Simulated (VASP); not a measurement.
# LuCo3B2 (P6/mmm) in VASP: a series of runs

The runs below take LuCo3B2 through single point, relaxation of cell and atoms, with PBEsol.

Everything below comes from runs of VASP 6.6.1. Logs are shortened: lines on timing, memory, paths and dates and some standing lists are left out, and cuts for length are marked.

**1. The cell of the first run**

It takes space group P6/mmm (No. 191, hexagonal). The conventional cell has a = 4.888 Å, b = 4.888 Å, c = 2.981 Å, α = 90.00°, β = 90.00°, γ = 120.00°. Within 3.7 Å of Lu (site symmetry 6/mmm) lie 6 B at 2.82 Å and 12 Co at 2.86 Å and 2 Lu at 2.98 Å. Within 2.7 Å of Co (site symmetry mmm) lie 4 B at 2.05 Å and 4 Co at 2.44 Å. B (site symmetry -6m2) has 6 Co at 2.05 Å within 2.7 Å.

**2. Single point, PBEsol**

INCAR reads:

```
  PREC = Accurate
  ENCUT = 520
  EDIFF = 1E-6
  ISMEAR = 0
  SIGMA = 0.05
  LREAL = F
  LASPH = T
  NELM = 60
  ALGO = Fast
  ISIF = 2
  LWAVE = F
  LCHARG = F
  GGA = PS
  NBANDS = 38
```

KPOINTS reads:

```
Automatic mesh
0
Gamma
  9 9 10
```

POSCAR reads:

```
LuCo3B2
1.0
    4.8881478593     -0.0000000028      0.0000000000
   -2.4440739272      4.2332602250      0.0000000000
    0.0000000000      0.0000000000      2.9805079398
Lu Co B
1 3 2
Direct
    0.0000000000      0.0000000000      0.0000000000
    0.5000000000      0.0000000000      0.5000000000
    0.5000000000      0.5000000000      0.5000000000
    0.0000000000      0.5000000000      0.5000000000
    0.3333333333      0.6666666667      0.0000000000
    0.6666666667      0.3333333333      0.0000000000
```

Potentials or basis: VASP PAW PBE potentials, release 64 (Lu, Co, B).

On the command line:

```
$ cat potpaw_PBE.64/Lu/POTCAR potpaw_PBE.64/Co/POTCAR potpaw_PBE.64/B/POTCAR > POTCAR
$ mpirun -np 1 vasp_std > vasp.out
```

OUTCAR:

```text
PREC = Accurate
   ENCUT = 520
   EDIFF = 1E-6
   ISMEAR = 0
   LREAL = F
   LASPH = T
   NELM = 60
   ISIF = 2
   GGA = PS

 ion  position               nearest neighbor table
   1  0.000  0.000  0.000-   5 2.82   6 2.82   5 2.82   6 2.82   6 2.82   5 2.82   4 2.86   4 2.86
                             4 2.86   4 2.86   2 2.86   2 2.86   2 2.86   2 2.86   3 2.86   3 2.86
   2  0.500  0.000  0.500-   5 2.05   6 2.05   5 2.05   6 2.05   3 2.44   3 2.44   4 2.44   4 2.44
                             1 2.86   1 2.86   1 2.86   1 2.86
   3  0.500  0.500  0.500-   5 2.05   6 2.05   5 2.05   6 2.05   2 2.44   2 2.44   4 2.44   4 2.44
                             1 2.86   1 2.86   1 2.86   1 2.86
   4  0.000  0.500  0.500-   5 2.05   6 2.05   5 2.05   6 2.05   3 2.44   3 2.44   2 2.44   2 2.44
                             1 2.86   1 2.86   1 2.86   1 2.86
   5  0.333  0.667  0.000-   2 2.05   2 2.05   4 2.05   4 2.05   3 2.05   3 2.05   1 2.82   1 2.82
                             1 2.82
   6  0.667  0.333  0.000-   2 2.05   2 2.05   4 2.05   4 2.05   3 2.05   3 2.05   1 2.82   1 2.82
                             1 2.82

  LATTYP: Found a hexagonal cell.
 ALAT       =     4.8881478593
 C/A-ratio  =     0.6097417725

  Lattice vectors:

 A1 = (   4.8881478593,  -0.0000000028,   0.0000000000)
 A2 = (  -2.4440739272,   4.2332602250,   0.0000000000)
 A3 = (   0.0000000000,   0.0000000000,   2.9805079398)

Analysis of symmetry for initial positions (statically):
=====================================================================
 Subroutine PRICEL returns:
 Original cell was already a primitive cell.

 Routine SETGRP: Setting up the symmetry group for a
 hexagonal supercell.

 Subroutine GETGRP returns: Found 24 space group operations
 (whereof 24 operations were pure point group operations)
 out of a pool of 24 trial point group operations.

The static configuration has the point symmetry D_6h.

Analysis of symmetry for dynamics (positions and initial velocities):
=====================================================================
 Subroutine PRICEL returns:
 Original cell was already a primitive cell.

 Routine SETGRP: Setting up the symmetry group for a
 hexagonal supercell.

 Subroutine GETGRP returns: Found 24 space group operations
 (whereof 24 operations were pure point group operations)
 out of a pool of 24 trial point group operations.

The dynamic configuration has the point symmetry D_6h.

 Subroutine INISYM returns: Found 24 space group operations
 (whereof 24 operations are pure point group operations),
 and found     1 'primitive' translations

----------------------------------------------------------------------------------------

                                     Primitive cell

  volume of cell :      61.6751

  direct lattice vectors                    reciprocal lattice vectors
     4.888147859 -0.000000003  0.000000000     0.204576463  0.118112276  0.000000000
    -2.444073927  4.233260225  0.000000000     0.000000000  0.236224552  0.000000000
     0.000000000  0.000000000  2.980507940     0.000000000  0.000000000  0.335513282

  length of vectors
     4.888147859  4.888147859  2.980507940     0.236224552  0.236224552  0.335513282

  position of ions in fractional coordinates (direct lattice)
     0.000000000  0.000000000  0.000000000
     0.500000000  0.000000000  0.500000000
     0.500000000  0.500000000  0.500000000
     0.000000000  0.500000000  0.500000000
     0.333333333  0.666666667  0.000000000
     0.666666667  0.333333333  0.000000000

  ion indices of the primitive-cell ions
   primitive index   ion index
                 1           1
                 2           2
                 3           3
                 4           4
                 5           5
                 6           6

----------------------------------------------------------------------------------------

 KPOINTS: Automatic mesh

Automatic generation of k-mesh.
 Grid dimensions read from file:
 generate k-points for:    9    9   10

 Generating k-lattice:

  Cartesian coordinates                     Fractional coordinates (reciprocal lattice)
     0.022730718  0.013123586  0.000000000     0.111111111 -0.000000000  0.000000000
     0.000000000  0.026247172  0.000000000     0.000000000  0.111111111  0.000000000
     0.000000000  0.000000000  0.033551328     0.000000000  0.000000000  0.100000000

  Length of vectors
     0.026247172  0.026247172  0.033551328

  Shift w.r.t. Gamma in fractional coordinates (k-lattice)
     0.000000000  0.000000000  0.000000000

 Subroutine IBZKPT returns following result:
 ===========================================

 Found     72 irreducible k-points:

 Following reciprocal coordinates:
            Coordinates               Weight
  0.000000  0.000000  0.000000      1.000000
  0.111111  0.000000  0.000000      6.000000
  0.222222 -0.000000  0.000000      6.000000
  0.333333 -0.000000  0.000000      6.000000
  0.444444 -0.000000  0.000000      6.000000
  0.111111  0.111111  0.000000      6.000000
[... 16 lines left out ...]
  0.333333  0.222222  0.100000     24.000000
  0.333333  0.333333  0.100000      4.000000
 [... further k-points ...]
   k-points           NKPTS =     72   k-points in BZ     NKDIM =     72   number of bands    NBANDS=     38
   number of dos      NEDOS =    301   number of ions     NIONS =      6
   total plane-waves  NPLWV =  31104
   dimension x,y,z NGX =    36 NGY =   36 NGZ =   24
   dimension x,y,z NGXF=    72 NGYF=   72 NGZF=   48
   ions per type =               1   3   2
   NGX,Y,Z   is equivalent  to a cutoff of  12.24, 12.24, 13.39 a.u.
   NGXF,Y,Z  is equivalent  to a cutoff of  24.49, 24.49, 26.77 a.u.
 SYSTEM =  unknown system
   PREC   = accura    normal or accurate (medium, high low for compatibility)
   ISTART =      0    job   : 0-new  1-cont  2-samecut
   ICHARG =      2    charge: 1-file 2-atom 10-const
   ISPIN  =      1    spin polarized calculation?
   LNONCOLLINEAR =      F non collinear calculations
   LSORBIT =      F    spin-orbit coupling
   LASPH  =      T    aspherical Exc in radial PAW
   ENCUT  =  520.0 eV  38.22 Ry    6.18 a.u.   9.09  9.09  5.54*2*pi/ulx,y,z
   NELM   =     60;   NELMIN=  2; NELMDL= -5     # of ELM steps
   EDIFF  = 0.1E-05   stopping-criterion for ELM
   LREAL  =      F    real-space projection
   EDIFFG = 0.1E-04   stopping-criterion for IOM
   NSW    =      0    number of steps for IOM
   IBRION =     -1    ionic relax: 0-MD 1-quasi-New 2-CG
   NFREE  =      0    steps in history (QN), initial steepest desc. (CG)
   ISIF   =      2    stress and relaxation
   ISYM   =      2    0-nonsym 1-usesym 2-fastsym
   POTIM  = 0.5000    time-step for ionic-motion
   TEBEG  =    0.0;   TEEND  =   0.0 temperature during run
   PSTRESS=    0.0 pullay stress
   NELECT =      58.0000    total number of electrons
   NUPDOWN=      -1.0000    fix difference up-down
   EMIN   =  10.00;   EMAX   =-10.00  energy-range for DOS
   EFERMI =   0.00;   METHOD = LEGACY
   ISMEAR =     0;   SIGMA  =   0.05  broadening in eV -4-tet -1-fermi 0-gaus
   EFERMI_NEDOS =   21; number of points for ismear=-14 and -15
   IALGO  =     68    algorithm
   IMIX   =      4    mixing-type and parameters
     AMIX     =   0.40;   BMIX     =  1.00
     AMIX_MAG =   1.60;   BMIX_MAG =  1.00
  volume/ion in A,a.u.               =      10.28        69.37
  Fermi-wavevector in a.u.,A,eV,Ry     =   1.603914  3.030957 35.001515  2.572539
  Thomas-Fermi vector in A             =   2.700501
   LORBIT       =      0    0 simple, 1 ext, 2 COOP (PROOUT), +10 PAW based schemes
   GGA     = PS    functional components
   LHFCALC =     F    Hartree Fock is set to
   AEXX    =    0.0000 exact exchange contribution
   IVDW    =     0    specifies the selected vdW correction
   LEPSILON=     F    determine dielectric tensor
   LRPA    =     F    only Hartree local field effects (RPA)
 non-spin polarized calculation
 RMM-DIIS sequential band-by-band and
 Gauss-broadening in eV      SIGMA  =   0.05
  energy-cutoff  :      520.00
  volume of cell :       61.68
 maximum number of plane-waves:      1692
   NGX = 19   NGY = 19   NGZ = 11

 number of electron      57.9999964 magnetization

 Free energy of the ion-electron system (eV)
  ---------------------------------------------------
  ext. energy  EPLUGINS =         0.00000000
  ---------------------------------------------------
  free energy    TOTEN  =       -45.79192208 eV

  energy without entropy =      -45.79043407  energy(sigma->0) =      -45.79117807

 E-fermi :   7.9953     XC(G=0): -13.4666

 val. band max:        7.9758129485   @ k =   0.0000   0.0000   0.3000
 cond. band min:       8.0213877847   @ k =   0.2222   0.2222   0.5000
 fundamental gap:      0.0455748362
 Fermi energy:         7.9953104575

 k-point     1 :       0.0000    0.0000    0.0000
  band No.  band energies     occupation
      1     -47.1102      2.00000
      2     -17.8535      2.00000
      3     -17.8535      2.00000
      4     -17.4580      2.00000
      5      -3.2359      2.00000
      6       2.0672      2.00000
[... 30 lines left out ...]
     37      15.8963      0.00000
     38      15.8998      0.00000

 k-point     2 :       0.1111    0.0000    0.0000
  band No.  band energies     occupation
      1     -47.1101      2.00000
      2     -17.8574      2.00000
      3     -17.8547      2.00000
      4     -17.4582      2.00000
      5      -3.1287      2.00000
      6       1.3238      2.00000
[... 30 lines left out ...]
     37      15.6578      0.00000
     38      15.7426      0.00000

 k-point     3 :       0.2222   -0.0000    0.0000
  band No.  band energies     occupation
      1     -47.1100      2.00000
      2     -17.8670      2.00000
      3     -17.8576      2.00000
      4     -17.4588      2.00000
      5      -2.8186      2.00000
      6       0.5665      2.00000
[... 30 lines left out ...]
     37      15.0195      0.00000
[... 781 lines left out ...]
 k-point    23 :       0.3333    0.2222    0.1000
  band No.  band energies     occupation
      1     -47.1033      2.00000
      2     -17.8675      2.00000
      3     -17.8574      2.00000
      4     -17.5667      2.00000
      5      -1.4475      2.00000
      6      -0.7258      2.00000
[... 30 lines left out ...]
     37      14.0817      0.00000
     38      14.2648      0.00000

 k-point    24 :       0.3333    0.3333    0.1000
  band No.  band energies     occupation
      1     -47.1033      2.00000
      2     -17.8636      2.00000
      3     -17.8636      2.00000
      4     -17.5667      2.00000
      5      -1.0517      2.00000
      6      -1.0517      2.00000
[... 30 lines left out ...]
     37      13.4257      0.00000
     38      14.0506      0.00000

 [... further k-points ...]

------------------------ aborting loop because EDIFF is reached ----------------------------------------

  FORCE on cell =-STRESS in cart. coord.  units (eV):
  Direction    XX          YY          ZZ          XY          YZ          ZX
  --------------------------------------------------------------------------------------
  -------------------------------------------------------------------------------------
  Total       -0.1295166     -0.1295166     -0.0824980     -0.0000000     -0.0000000     -0.0000000
  in kB       -3.3645446     -3.3645446     -2.1431102     -0.0000000     -0.0000000     -0.0000000
  external PRESSURE =      -2.9573998 kB  Pullay stress =       0.0000000 kB

 VOLUME and BASIS-vectors are now :
 -----------------------------------------------------------------------------
  energy-cutoff  :      520.00
  volume of cell :       61.68
      direct lattice vectors                 reciprocal lattice vectors
     4.888147859 -0.000000003  0.000000000     0.204576463  0.118112276  0.000000000
    -2.444073927  4.233260225  0.000000000     0.000000000  0.236224552  0.000000000
     0.000000000  0.000000000  2.980507940     0.000000000  0.000000000  0.335513282

 POSITION                                       TOTAL-FORCE (eV/Angst)
 -----------------------------------------------------------------------------------
      0.00000      0.00000      0.00000         0.000000      0.000000      0.000000
      2.44407     -0.00000      1.49025         0.000000      0.000000      0.000000
      1.22204      2.11663      1.49025         0.000000      0.000000      0.000000
     -1.22204      2.11663      1.49025         0.000000      0.000000      0.000000
      0.00000      2.82217      0.00000        -0.000000      0.000000      0.000000
      2.44407      1.41109      0.00000        -0.000000     -0.000000      0.000000
 -----------------------------------------------------------------------------------
    total drift:                                0.000000      0.000000      0.000000

  FREE ENERGIE OF THE ION-ELECTRON SYSTEM (eV)
  ---------------------------------------------------
  free  energy   TOTEN  =       -45.7919220753 eV

  energy  without entropy=      -45.7904340675  energy(sigma->0) =      -45.79117807
```

Run time: 4.8 min. Hardware: 1 thread of Intel Xeon 6975P-C (Granite Rapids), shared host; peak memory 0.32 GiB.

What came out:

```yaml
Free_energy: -45.7919 eV
Pressure: -0.3 GPa
Band_gap_on_the_k_mesh: zero (bands 29 and 30 overlap by 0.93 eV)
```

Caveat: the PAW data sets were made with another functional, which shifts forces and pressure a little; spin-orbit coupling is left out, which moves the levels of the heavy elements; the run has no spin polarisation.

(Part 1 of 2 ends here.)

The gap in the log of VASP goes by the Fermi energy; the results here count the filled bands.